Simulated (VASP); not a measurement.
# SrSiNi (P-6m2) in VASP: settings compared, part 2 of 2

VASP 6.6.1. Earlier steps stand in the parts before.

**4. Single point, LDA, collinear spin, ferromagnetic start**

File INCAR:

```
  PREC = Accurate
  ENCUT = 520
  EDIFF = 1E-7
  ISMEAR = -1
  SIGMA = 0.1
  LREAL = False
  LASPH = True
  NELM = 150
  ALGO = Normal
  ISIF = 2
  LWAVE = False
  LCHARG = True
  ISPIN = 2
  MAGMOM = 0 0 1.5
  LORBIT = 11
  LMAXMIX = 4
  GGA = CA
  LELF = True
  LVHAR = True
  NBANDS = 23
```

File KPOINTS:

```
Automatic mesh
0
Gamma
  9 9 7
```

File POSCAR:

```
SrSiNi
1.0
    3.9850150600      0.0000000000      0.0000000000
   -1.9925075300      3.4511242700      0.0000000000
    0.0000000000      0.0000000000      4.7559830000
Sr Si Ni
1 1 1
Direct
    0.0000000000      0.0000000000      0.0000000000
    0.3333333307      0.6666666715      0.5000000000
    0.6666666707      0.3333333314      0.5000000000
```

Potentials or basis: VASP PAW LDA potentials, release 64 (Sr_sv, Si, Ni).

On the command line:

```sh
$ cat potpaw_LDA.64/Sr_sv/POTCAR potpaw_LDA.64/Si/POTCAR potpaw_LDA.64/Ni/POTCAR > POTCAR
$ mpirun -np 1 vasp_std > vasp.out
```

OUTCAR:

```text
PREC = Accurate
   ENCUT = 520
   EDIFF = 1E-7
   ISMEAR = -1
   LREAL = False
   LASPH = True
   NELM = 150
   ISIF = 2
   ISPIN = 2
   LORBIT = 11
   GGA = CA

 ion  position               nearest neighbor table
   1  0.000  0.000  0.000-   2 3.31   2 3.31   3 3.31   3 3.31   3 3.31   3 3.31   2 3.31   2 3.31
                             2 3.31   2 3.31   3 3.31   3 3.31
   2  0.333  0.667  0.500-   3 2.30   3 2.30   3 2.30   1 3.31   1 3.31   1 3.31   1 3.31   1 3.31
                             1 3.31
   3  0.667  0.333  0.500-   2 2.30   2 2.30   2 2.30   1 3.31   1 3.31   1 3.31   1 3.31   1 3.31
                             1 3.31

  LATTYP: Found a hexagonal cell.
 ALAT       =     3.9850150600
 C/A-ratio  =     1.1934667569

  Lattice vectors:

 A1 = (   3.9850150600,   0.0000000000,   0.0000000000)
 A2 = (  -1.9925075300,   3.4511242700,   0.0000000000)
 A3 = (   0.0000000000,   0.0000000000,   4.7559830000)

Analysis of symmetry for initial positions (statically):
=====================================================================
 Subroutine PRICEL returns:
 Original cell was already a primitive cell.

 Routine SETGRP: Setting up the symmetry group for a
 hexagonal supercell.

 Subroutine GETGRP returns: Found 12 space group operations
 (whereof 12 operations were pure point group operations)
 out of a pool of 24 trial point group operations.

The static configuration has the point symmetry D_3h.

Analysis of symmetry for dynamics (positions and initial velocities):
=====================================================================
 Subroutine PRICEL returns:
 Original cell was already a primitive cell.

 Routine SETGRP: Setting up the symmetry group for a
 hexagonal supercell.

 Subroutine GETGRP returns: Found 12 space group operations
 (whereof 12 operations were pure point group operations)
 out of a pool of 24 trial point group operations.

The dynamic configuration has the point symmetry D_3h.

Analysis of structural, dynamic, and magnetic symmetry:
=====================================================================
 Subroutine PRICEL returns:
 Original cell was already a primitive cell.

 Routine SETGRP: Setting up the symmetry group for a
 hexagonal supercell.

 Subroutine GETGRP returns: Found 12 space group operations
 (whereof 12 operations were pure point group operations)
 out of a pool of 24 trial point group operations.

The overall configuration has the point symmetry D_3h.

 Subroutine INISYM returns: Found 12 space group operations
 (whereof 12 operations are pure point group operations),
 and found     1 'primitive' translations

----------------------------------------------------------------------------------------

                                     Primitive cell

  volume of cell :      65.4080

  direct lattice vectors                    reciprocal lattice vectors
     3.985015060  0.000000000  0.000000000     0.250940081  0.144880323  0.000000000
    -1.992507530  3.451124270  0.000000000     0.000000000  0.289760647  0.000000000
     0.000000000  0.000000000  4.755983000     0.000000000  0.000000000  0.210261475

  length of vectors
     3.985015060  3.985015054  4.755983000     0.289760646  0.289760647  0.210261475

[... 78 lines left out ...]
   LSORBIT =      F    spin-orbit coupling
   LASPH  =      T    aspherical Exc in radial PAW
   ENCUT  =  520.0 eV  38.22 Ry    6.18 a.u.   7.41  7.41  8.84*2*pi/ulx,y,z
   NELM   =    150;   NELMIN=  2; NELMDL= -5     # of ELM steps
   EDIFF  = 0.1E-06   stopping-criterion for ELM
   LREAL  =      F    real-space projection
   EDIFFG = 0.1E-05   stopping-criterion for IOM
   NSW    =      0    number of steps for IOM
   IBRION =     -1    ionic relax: 0-MD 1-quasi-New 2-CG
   NFREE  =      0    steps in history (QN), initial steepest desc. (CG)
   ISIF   =      2    stress and relaxation
   ISYM   =      2    0-nonsym 1-usesym 2-fastsym
   POTIM  = 0.5000    time-step for ionic-motion
   TEBEG  =    0.0;   TEEND  =   0.0 temperature during run
   PSTRESS=    0.0 pullay stress
   NELECT =      24.0000    total number of electrons
   NUPDOWN=      -1.0000    fix difference up-down
   EMIN   =  10.00;   EMAX   =-10.00  energy-range for DOS
   EFERMI =   0.00;   METHOD = LEGACY
   ISMEAR =    -1;   SIGMA  =   0.10  broadening in eV -4-tet -1-fermi 0-gaus
   EFERMI_NEDOS =   21; number of points for ismear=-14 and -15
   IALGO  =     38    algorithm
   IMIX   =      4    mixing-type and parameters
     AMIX     =   0.40;   BMIX     =  1.00
     AMIX_MAG =   1.60;   BMIX_MAG =  1.00
  volume/ion in A,a.u.               =      21.80       147.13
  Fermi-wavevector in a.u.,A,eV,Ry     =   1.172020  2.214796 18.689377  1.373630
  Thomas-Fermi vector in A             =   2.308455
   LORBIT       =     11    0 simple, 1 ext, 2 COOP (PROOUT), +10 PAW based schemes
   GGA     = CA    functional components
   LHFCALC =     F    Hartree Fock is set to
   AEXX    =    0.0000 exact exchange contribution
   IVDW    =     0    specifies the selected vdW correction
   LEPSILON=     F    determine dielectric tensor
   LRPA    =     F    only Hartree local field effects (RPA)
 spin polarized calculation
  energy-cutoff  :      520.00
  volume of cell :       65.41
 maximum number of plane-waves:      1811
 NGX is ok and might be reduce to    30
   NGX = 15   NGY = 15   NGZ = 17

 number of electron      23.9999994 magnetization      -0.0002677

 number of electron      23.9999994 magnetization       0.0000449

 Free energy of the ion-electron system (eV)
  ---------------------------------------------------
  ext. energy  EPLUGINS =         0.00000000
  ---------------------------------------------------
  free energy    TOTEN  =       -15.77922955 eV

  energy without entropy =      -15.69392398  energy(sigma->0) =      -15.73657676

 E-fermi :   4.4633     XC(G=0): -10.0989

 val. band max:        4.4628066409   @ k =   0.4444  -0.0000   0.1429
 cond. band min:       4.4687931388   @ k =   0.3333   0.1111   0.1429
 fundamental gap:      0.0059864979
 Fermi energy:         4.4633432808

 spin component 1

 k-point     1 :       0.0000    0.0000    0.0000
  band No.  band energies     occupation
      1     -30.3349      1.00000
      2     -12.4433      1.00000
      3     -12.3807      1.00000
      4     -12.3807      1.00000
      5      -4.3169      1.00000
      6       1.6964      1.00000
[... 613 lines left out ...]
     22      14.2275      0.00000
     23      14.2760      0.00000

 [... further k-points ...]

 spin component 2

 k-point     1 :       0.0000    0.0000    0.0000
  band No.  band energies     occupation
      1     -30.3349      1.00000
      2     -12.4433      1.00000
      3     -12.3807      1.00000
      4     -12.3807      1.00000
      5      -4.3169      1.00000
      6       1.6964      1.00000
[... 613 lines left out ...]
     22      14.2275      0.00000
     23      14.2760      0.00000

 [... further k-points ...]

------------------------ aborting loop because EDIFF is reached ----------------------------------------

  FORCE on cell =-STRESS in cart. coord.  units (eV):
  Direction    XX          YY          ZZ          XY          YZ          ZX
  --------------------------------------------------------------------------------------
  -------------------------------------------------------------------------------------
  Total       -2.0506974     -2.0506974     -1.7609936      0.0000000      0.0000000      0.0000000
  in kB      -50.2320965    -50.2320963    -43.1357654      0.0000000      0.0000000      0.0000000
  external PRESSURE =     -47.8666527 kB  Pullay stress =       0.0000000 kB

 VOLUME and BASIS-vectors are now :
 -----------------------------------------------------------------------------
  energy-cutoff  :      520.00
  volume of cell :       65.41
      direct lattice vectors                 reciprocal lattice vectors
     3.985015060  0.000000000  0.000000000     0.250940081  0.144880323  0.000000000
    -1.992507530  3.451124270  0.000000000     0.000000000  0.289760647  0.000000000
     0.000000000  0.000000000  4.755983000     0.000000000  0.000000000  0.210261475

 POSITION                                       TOTAL-FORCE (eV/Angst)
 -----------------------------------------------------------------------------------
      0.00000      0.00000      0.00000         0.000000      0.000000      0.000000
     -0.00000      2.30075      2.37799        -0.000000      0.000000      0.000000
      1.99251      1.15037      2.37799        -0.000000     -0.000000      0.000000
 -----------------------------------------------------------------------------------
    total drift:                               -0.000001      0.000000     -0.000000

  FREE ENERGIE OF THE ION-ELECTRON SYSTEM (eV)
  ---------------------------------------------------
  free  energy   TOTEN  =       -15.7792295463 eV

  energy  without entropy=      -15.6939239814  energy(sigma->0) =      -15.73657676

 total charge

# of ion       s       p       d       tot
------------------------------------------
    1        2.028   5.767   0.223   8.017
    2        0.795   0.861   0.000   1.656
    3        0.539   0.403   8.407   9.349
--------------------------------------------------
tot          3.362   7.031   8.630  19.023

 magnetization (x)

# of ion       s       p       d       tot
------------------------------------------
    1        0.000   0.000   0.000   0.000
    2       -0.000   0.000   0.000   0.000
    3        0.000   0.000   0.000   0.000
--------------------------------------------------
tot          0.000   0.000   0.000   0.000
```

It took 3.6 min on 1 thread of Intel Xeon Platinum 8259CL at 2.50GHz (Skylake/Cascade Lake), shared host; peak memory 0.25 GiB.

Results:

```
Free energy                                           : -15.7792 eV
Pressure                                              : -4.8 GPa
Band gap on the k mesh                                : zero (filled and empty bands overlap)
Net moment                                            : 0.00 μB per cell
Valence electrons inside the program's atomic spheres : Sr 8.02; Si 1.66; Ni 9.35
```

Caveat: the cell stands under tension.
